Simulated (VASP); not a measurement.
# CaC2: relaxation of cell and atoms with r2SCAN

The system is CaC2.

```
Ca C
1.0
    -1.93430    1.93430    3.20211
     1.93430   -1.93430    3.20211
     1.93430    1.93430   -3.20211
Ca C
1 2
Direct
  0.00000 0.00000 0.00000
  0.40211 0.40211 0.00000
  0.59789 0.59789 0.00000
```

The cell comes from a database or a generator and needn't be the stable form of this composition.

| Property | Result |
| --- | --- |
| Program | VASP 6.6.1 |
| Task | relaxation of cell and atoms |
| Functional | r2SCAN |
| Potentials or basis | VASP PAW PBE potentials, release 64 (Ca_sv, C) |
| Cutoff | 600 eV |
| k mesh | 8 × 8 × 8 |
| Occupations | gaussian, width 0.02 eV |
| Spin | no spin polarisation |
| Ladder | gaps |
| Further INCAR settings | ALGO = Normal; EDIFF = 1e-06; IBRION = 2; EDIFFG = -0.005; NSW = 40; ISIF = 3 |

The energy gained by relaxing is 0.0 meV/atom, the ionic steps are 3 and the pressure after relaxing is 0.0 GPa. The band gap on the k mesh is 1.67 eV, indirect (least direct gap 2.72 eV).

Forces on the atoms (eV/Å):
```
Ca   0.000  0.000  0.000
C    0.000  0.000  0.003
C    0.000  0.000 -0.003
```

Final structure:
```cif
data_structure
_symmetry_space_group_name_H-M 'P 1'
_symmetry_Int_Tables_number 1
_cell_length_a 4.2116
_cell_length_b 4.2116
_cell_length_c 4.2116
_cell_angle_alpha 125.317
_cell_angle_beta 125.317
_cell_angle_gamma 81.013
_cell_volume 47.93
loop_
_atom_site_label
_atom_site_type_symbol
_atom_site_fract_x
_atom_site_fract_y
_atom_site_fract_z
_atom_site_occupancy
Ca1 Ca 0.00000 0.00000 0.00000 1
C1 C 0.40210 0.40210 0.00000 1
C2 C 0.59790 0.59790 0.00000 1
```

Levels at points of the mesh, in eV from the valence-band top:
```csv
k point,band 7,band 8,band 9,band 10,band 11,band 12
"(0.00, 0.00, 0.00)",-2.50,-0.87,-0.87,3.67,3.67,4.96
"(0.50, 0.00, 0.00)",-2.35,-1.73,-0.82,5.31,6.44,6.78
"(0.50, 0.50, 0.00)",-2.67,-1.50,-1.05,1.67,6.42,7.17
"(0.50, 0.50, 0.50)",-1.53,-1.53,0.00,3.82,6.76,7.01
```

Run time: 3.4 min on 1 thread of Intel(R) Xeon(R) 6975P-C (Granite Rapids), with other jobs on the host, peak memory 0.24 GiB.

Caveat: the standard files for N, O and F lose accuracy on very short bonds; the PAW data sets were made with another functional, which shifts forces and pressure a little. r2SCAN opens gaps a little over a GGA but as a rule still falls short of measured ones.
